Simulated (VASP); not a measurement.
# VCo (Pm-3m) in VASP: further runs

The runs below take VCo through single point, with PBEsol.

Program: VASP 6.6.1. These are calculated values, not measurements. Logs are shortened: lines on timing, memory, paths and dates and some standing lists are left out, and cuts for length are marked.

## Step 1: The cell of the first run

The structure is cubic, space group Pm-3m (No. 221). The conventional cell has a = 2.890 Å, b = 2.890 Å, c = 2.890 Å, α = 90.00°, β = 90.00°, γ = 90.00°. Within 3.3 Å of V (site symmetry m-3m) lie 8 Co at 2.50 Å and 6 V at 2.89 Å. Co (site symmetry m-3m) has 8 V at 2.50 Å and 6 Co at 2.89 Å within 3.3 Å.

## Step 2: Single point, PBEsol, collinear spin, ferromagnetic start

File INCAR:

```
PREC = Accurate ; ENCUT = 520
EDIFF = 1E-6 ; ISMEAR = 0
SIGMA = 0.15 ; LREAL = F
LASPH = T ; NELM = 150
ALGO = Normal ; ISIF = 2
LWAVE = F ; LCHARG = F
ISPIN = 2 ; MAGMOM = 0.61 1.4
LORBIT = 11 ; LMAXMIX = 4
GGA = PS ; NBANDS = 22
```

File KPOINTS:

```
Automatic mesh
0
Gamma
  18 18 18
```

File POSCAR:

```
VCo
1.0
    2.8904277300      0.0000000000      0.0000000000
    0.0000000000      2.8904277300      0.0000000000
    0.0000000000      0.0000000000      2.8904277300
V Co
1 1
Direct
    0.0000000000      0.0000000000      0.0000000000
    0.5000000000      0.5000000000      0.5000000000
```

Potentials or basis: VASP PAW PBE potentials, release 64 (V_sv, Co).

Started as:

```console
$ cat potpaw_PBE.64/V_sv/POTCAR potpaw_PBE.64/Co/POTCAR > POTCAR
$ mpirun -np 1 vasp_std > vasp.out
```

OUTCAR:

```text
PREC = Accurate
   ENCUT = 520
   EDIFF = 1E-6
   ISMEAR = 0
   LREAL = F
   LASPH = T
   NELM = 150
   ISIF = 2
   ISPIN = 2
   LORBIT = 11
   GGA = PS

 ion  position               nearest neighbor table
   1  0.000  0.000  0.000-   2 2.50   2 2.50   2 2.50   2 2.50   2 2.50   2 2.50   2 2.50   2 2.50

   2  0.500  0.500  0.500-   1 2.50   1 2.50   1 2.50   1 2.50   1 2.50   1 2.50   1 2.50   1 2.50

  LATTYP: Found a simple cubic cell.
 ALAT       =     2.8904277300

  Lattice vectors:

 A1 = (   2.8904277300,   0.0000000000,   0.0000000000)
 A2 = (   0.0000000000,   2.8904277300,   0.0000000000)
 A3 = (   0.0000000000,   0.0000000000,   2.8904277300)

Analysis of symmetry for initial positions (statically):
=====================================================================
 Subroutine PRICEL returns:
 Original cell was already a primitive cell.

 Routine SETGRP: Setting up the symmetry group for a
 simple cubic supercell.

 Subroutine GETGRP returns: Found 48 space group operations
 (whereof 48 operations were pure point group operations)
 out of a pool of 48 trial point group operations.

The static configuration has the point symmetry O_h .

Analysis of symmetry for dynamics (positions and initial velocities):
=====================================================================
 Subroutine PRICEL returns:
 Original cell was already a primitive cell.

 Routine SETGRP: Setting up the symmetry group for a
 simple cubic supercell.

 Subroutine GETGRP returns: Found 48 space group operations
 (whereof 48 operations were pure point group operations)
 out of a pool of 48 trial point group operations.

The dynamic configuration has the point symmetry O_h .

Analysis of structural, dynamic, and magnetic symmetry:
=====================================================================
 Subroutine PRICEL returns:
 Original cell was already a primitive cell.

 Routine SETGRP: Setting up the symmetry group for a
 simple cubic supercell.

 Subroutine GETGRP returns: Found 48 space group operations
 (whereof 48 operations were pure point group operations)
 out of a pool of 48 trial point group operations.

The overall configuration has the point symmetry O_h .

 Subroutine INISYM returns: Found 48 space group operations
 (whereof 48 operations are pure point group operations),
 and found     1 'primitive' translations

----------------------------------------------------------------------------------------

                                     Primitive cell

  volume of cell :      24.1483

  direct lattice vectors                    reciprocal lattice vectors
     2.890427730  0.000000000  0.000000000     0.345969557  0.000000000  0.000000000
     0.000000000  2.890427730  0.000000000     0.000000000  0.345969557  0.000000000
     0.000000000  0.000000000  2.890427730     0.000000000  0.000000000  0.345969557

  length of vectors
     2.890427730  2.890427730  2.890427730     0.345969557  0.345969557  0.345969557

  position of ions in fractional coordinates (direct lattice)
     0.000000000  0.000000000  0.000000000
     0.500000000  0.500000000  0.500000000

  ion indices of the primitive-cell ions
   primitive index   ion index
                 1           1
                 2           2

----------------------------------------------------------------------------------------

 KPOINTS: Automatic mesh

Automatic generation of k-mesh.
 Grid dimensions read from file:
 generate k-points for:   18   18   18

 Generating k-lattice:

  Cartesian coordinates                     Fractional coordinates (reciprocal lattice)
     0.019220531  0.000000000  0.000000000     0.055555556  0.000000000  0.000000000
     0.000000000  0.019220531  0.000000000     0.000000000  0.055555556  0.000000000
     0.000000000  0.000000000  0.019220531     0.000000000  0.000000000  0.055555556

  Length of vectors
     0.019220531  0.019220531  0.019220531

  Shift w.r.t. Gamma in fractional coordinates (k-lattice)
     0.000000000  0.000000000  0.000000000

 Subroutine IBZKPT returns following result:
 ===========================================

 Found    220 irreducible k-points:

 Following reciprocal coordinates:
            Coordinates               Weight
  0.000000  0.000000  0.000000      1.000000
  0.055556  0.000000  0.000000      6.000000
  0.111111  0.000000  0.000000      6.000000
  0.166667  0.000000  0.000000      6.000000
  0.222222  0.000000  0.000000      6.000000
  0.277778  0.000000  0.000000      6.000000
[... 16 lines left out ...]
  0.277778  0.111111  0.000000     24.000000
  0.333333  0.111111  0.000000     24.000000
 [... further k-points ...]
   k-points           NKPTS =    220   k-points in BZ     NKDIM =    220   number of bands    NBANDS=     22
   number of dos      NEDOS =    301   number of ions     NIONS =      2
   total plane-waves  NPLWV =  13824
   dimension x,y,z NGX =    24 NGY =   24 NGZ =   24
   dimension x,y,z NGXF=    48 NGYF=   48 NGZF=   48
   ions per type =               1   1
   NGX,Y,Z   is equivalent  to a cutoff of  13.80, 13.80, 13.80 a.u.
   NGXF,Y,Z  is equivalent  to a cutoff of  27.61, 27.61, 27.61 a.u.
 SYSTEM =  unknown system
   PREC   = accura    normal or accurate (medium, high low for compatibility)
   ISTART =      0    job   : 0-new  1-cont  2-samecut
   ICHARG =      2    charge: 1-file 2-atom 10-const
   ISPIN  =      2    spin polarized calculation?
   LNONCOLLINEAR =      F non collinear calculations
   LSORBIT =      F    spin-orbit coupling
   LASPH  =      T    aspherical Exc in radial PAW
   ENCUT  =  520.0 eV  38.22 Ry    6.18 a.u.   5.37  5.37  5.37*2*pi/ulx,y,z
   NELM   =    150;   NELMIN=  2; NELMDL= -5     # of ELM steps
   EDIFF  = 0.1E-05   stopping-criterion for ELM
   LREAL  =      F    real-space projection
   EDIFFG = 0.1E-04   stopping-criterion for IOM
   NSW    =      0    number of steps for IOM
   IBRION =     -1    ionic relax: 0-MD 1-quasi-New 2-CG
   NFREE  =      0    steps in history (QN), initial steepest desc. (CG)
   ISIF   =      2    stress and relaxation
   ISYM   =      2    0-nonsym 1-usesym 2-fastsym
   POTIM  = 0.5000    time-step for ionic-motion
   TEBEG  =    0.0;   TEEND  =   0.0 temperature during run
   PSTRESS=    0.0 pullay stress
   NELECT =      22.0000    total number of electrons
   NUPDOWN=      -1.0000    fix difference up-down
   EMIN   =  10.00;   EMAX   =-10.00  energy-range for DOS
   EFERMI =   0.00;   METHOD = LEGACY
   ISMEAR =     0;   SIGMA  =   0.15  broadening in eV -4-tet -1-fermi 0-gaus
   EFERMI_NEDOS =   21; number of points for ismear=-14 and -15
   IALGO  =     38    algorithm
   IMIX   =      4    mixing-type and parameters
     AMIX     =   0.40;   BMIX     =  1.00
     AMIX_MAG =   1.60;   BMIX_MAG =  1.00
  volume/ion in A,a.u.               =      12.07        81.48
  Fermi-wavevector in a.u.,A,eV,Ry     =   1.587037  2.999064 34.268792  2.518685
  Thomas-Fermi vector in A             =   2.686256
   LORBIT       =     11    0 simple, 1 ext, 2 COOP (PROOUT), +10 PAW based schemes
   GGA     = PS    functional components
   LHFCALC =     F    Hartree Fock is set to
   AEXX    =    0.0000 exact exchange contribution
   IVDW    =     0    specifies the selected vdW correction
   LEPSILON=     F    determine dielectric tensor
   LRPA    =     F    only Hartree local field effects (RPA)
 spin polarized calculation
 Gauss-broadening in eV      SIGMA  =   0.15
  energy-cutoff  :      520.00
  volume of cell :       24.15
 maximum number of plane-waves:       672
 NGX is ok and might be reduce to    24
   NGX = 11   NGY = 11   NGZ = 11

 number of electron      22.0000004 magnetization       1.8522976

 Free energy of the ion-electron system (eV)
  ---------------------------------------------------
  ext. energy  EPLUGINS =         0.00000000
  ---------------------------------------------------
  free energy    TOTEN  =       -17.51463678 eV

  energy without entropy =      -17.49125439  energy(sigma->0) =      -17.50294559

 E-fermi :  10.3129     XC(G=0): -13.3425

 val. band max:       10.3119915217   @ k =   0.2778   0.2778   0.1111
 cond. band min:      10.3192876503   @ k =   0.3333   0.3333   0.1111
 fundamental gap:      0.0072961286
 Fermi energy:        10.3129453295

 spin component 1

 k-point     1 :       0.0000    0.0000    0.0000
  band No.  band energies     occupation
      1     -54.1525      1.00000
      2     -27.9723      1.00000
      3     -27.9723      1.00000
      4     -27.9723      1.00000
      5       2.0555      1.00000
      6       5.5983      1.00000
[... 14 lines left out ...]
     21      30.8595      0.00000
     22      32.6620      0.00000

 k-point     2 :       0.0556    0.0000    0.0000
  band No.  band energies     occupation
      1     -54.1517      1.00000
      2     -27.9798      1.00000
      3     -27.9718      1.00000
      4     -27.9718      1.00000
      5       2.1198      1.00000
      6       5.6253      1.00000
[... 542 lines left out ...]
 k-point    24 :       0.3333    0.1111    0.0000
  band No.  band energies     occupation
      1     -54.1301      1.00000
      2     -28.1529      1.00000
      3     -27.9867      1.00000
      4     -27.9570      1.00000
      5       4.3134      1.00000
      6       6.3206      1.00000
[... 14 lines left out ...]
     21      29.4616      0.00000
     22      30.1096      0.00000

 [... further k-points ...]

 spin component 2

 k-point     1 :       0.0000    0.0000    0.0000
  band No.  band energies     occupation
      1     -53.5239      1.00000
      2     -27.3517      1.00000
      3     -27.3517      1.00000
      4     -27.3517      1.00000
      5       2.2554      1.00000
      6       6.6031      1.00000
[... 14 lines left out ...]
     21      31.4166      0.00000
     22      32.7499      0.00000

 k-point     2 :       0.0556    0.0000    0.0000
  band No.  band energies     occupation
      1     -53.5231      1.00000
      2     -27.3593      1.00000
      3     -27.3512      1.00000
      4     -27.3512      1.00000
      5       2.3199      1.00000
      6       6.6326      1.00000
[... 542 lines left out ...]
 k-point    24 :       0.3333    0.1111    0.0000
  band No.  band energies     occupation
      1     -53.5012      1.00000
      2     -27.5359      1.00000
      3     -27.3661      1.00000
      4     -27.3359      1.00000
      5       4.5481      1.00000
      6       7.1823      1.00000
[... 14 lines left out ...]
     21      29.8181      0.00000
     22      30.3688      0.00000

 [... further k-points ...]
[... 5 lines left out ...]
  --------------------------------------------------------------------------------------
  -------------------------------------------------------------------------------------
  Total       -1.1040851     -1.1040851     -1.1040851      0.0000000      0.0000000     -0.0000000
  in kB      -73.2532309    -73.2532309    -73.2532309      0.0000000      0.0000000     -0.0000000
  external PRESSURE =     -73.2532309 kB  Pullay stress =       0.0000000 kB

 VOLUME and BASIS-vectors are now :
 -----------------------------------------------------------------------------
  energy-cutoff  :      520.00
  volume of cell :       24.15
      direct lattice vectors                 reciprocal lattice vectors
     2.890427730  0.000000000  0.000000000     0.345969557  0.000000000  0.000000000
     0.000000000  2.890427730  0.000000000     0.000000000  0.345969557  0.000000000
     0.000000000  0.000000000  2.890427730     0.000000000  0.000000000  0.345969557

 POSITION                                       TOTAL-FORCE (eV/Angst)
 -----------------------------------------------------------------------------------
      0.00000      0.00000      0.00000         0.000000      0.000000      0.000000
      1.44521      1.44521      1.44521         0.000000      0.000000      0.000000
 -----------------------------------------------------------------------------------
    total drift:                                0.000000      0.000000     -0.000000

  FREE ENERGIE OF THE ION-ELECTRON SYSTEM (eV)
  ---------------------------------------------------
  free  energy   TOTEN  =       -17.5146367827 eV

  energy  without entropy=      -17.4912543929  energy(sigma->0) =      -17.50294559

 total charge

# of ion       s       p       d       tot
------------------------------------------
    1        2.322   6.251   2.995  11.568
    2        0.536   0.531   7.286   8.352
--------------------------------------------------
tot          2.858   6.782  10.280  19.920

 magnetization (x)

# of ion       s       p       d       tot
------------------------------------------
    1        0.000  -0.004   0.620   0.616
    2        0.020   0.007   1.177   1.205
--------------------------------------------------
tot          0.020   0.003   1.797   1.821
```

Run time: 2.3 min. Hardware: 1 thread of Intel Xeon 6975P-C, shared host; peak memory 0.3 GiB.

Results:

| Quantity | Value |
| --- | --- |
| Free energy | -17.5146 eV |
| Pressure | -7.3 GPa |
| Net moment | 1.85 μB per cell |
| Site moments | V +0.62; Co +1.21 μB |
| Valence electrons inside the program's atomic spheres | V 11.57; Co 8.35 |

Caveat: the PAW data sets were made with another functional, which shifts forces and pressure a little.

## Step 3: Single point, PBEsol, collinear spin, ferromagnetic start

File INCAR:

```
SYSTEM = VCo
ALGO = Normal
EDIFF = 1E-6
ENCUT = 520
GGA = PS
ISIF = 2
ISMEAR = 0
ISPIN = 2
LASPH = .True.
LCHARG = .False.
LMAXMIX = 4
LORBIT = 11
LREAL = .False.
LWAVE = .False.
MAGMOM = 0.61 1.4
NBANDS = 22
NELM = 150
PREC = Accurate
SIGMA = 0.15
```

File KPOINTS:

```
k-points
0
Gamma
  16 16 16
  0 0 0
```

POSCAR is that of step 2.

Potentials or basis: VASP PAW PBE potentials, release 64 (V_sv, Co).

Started as:

```console
$ cat potpaw_PBE.64/V_sv/POTCAR potpaw_PBE.64/Co/POTCAR > POTCAR
$ mpirun -np 1 vasp_std > vasp.out
```

Run time: 1.8 min. Hardware: 1 thread of Intel Xeon 6975P-C, shared host; peak memory 0.26 GiB.

The run converged. Its results:

```
Free energy                                           : -17.5148 eV
Pressure                                              : -7.3 GPa
Net moment                                            : 1.86 μB per cell
Site moments                                          : V +0.62; Co +1.21 μB
Valence electrons inside the program's atomic spheres : V 11.57; Co 8.35
```

Levels at points of the mesh, in eV from the Fermi level:
Spin up:
```tsv
k point	band 10	band 11	band 12	band 13	band 14	band 15
(0.00, 0.00, 0.00)	-2.11	-0.15	-0.15	1.80	1.80	1.80
(0.50, 0.00, 0.00)	-1.62	-1.59	-0.59	-0.15	-0.15	1.23
(0.50, 0.50, 0.00)	-0.98	0.43	0.48	0.48	1.77	1.77
(0.50, 0.50, 0.50)	-2.60	-1.58	-1.58	2.00	2.00	8.11
```
Spin down:
```tsv
k point	band 8	band 9	band 10	band 11	band 12	band 13
(0.00, 0.00, 0.00)	-1.32	-1.32	-1.32	1.05	1.05	2.41
(0.50, 0.00, 0.00)	-1.35	-1.35	-0.99	-0.75	0.31	0.31
(0.50, 0.50, 0.00)	-2.43	0.23	0.44	0.67	0.67	1.21
(0.50, 0.50, 0.50)	-2.26	-2.26	-2.26	0.27	0.27	2.73
```

Caveat: the PAW data sets were made with another functional, which shifts forces and pressure a little.
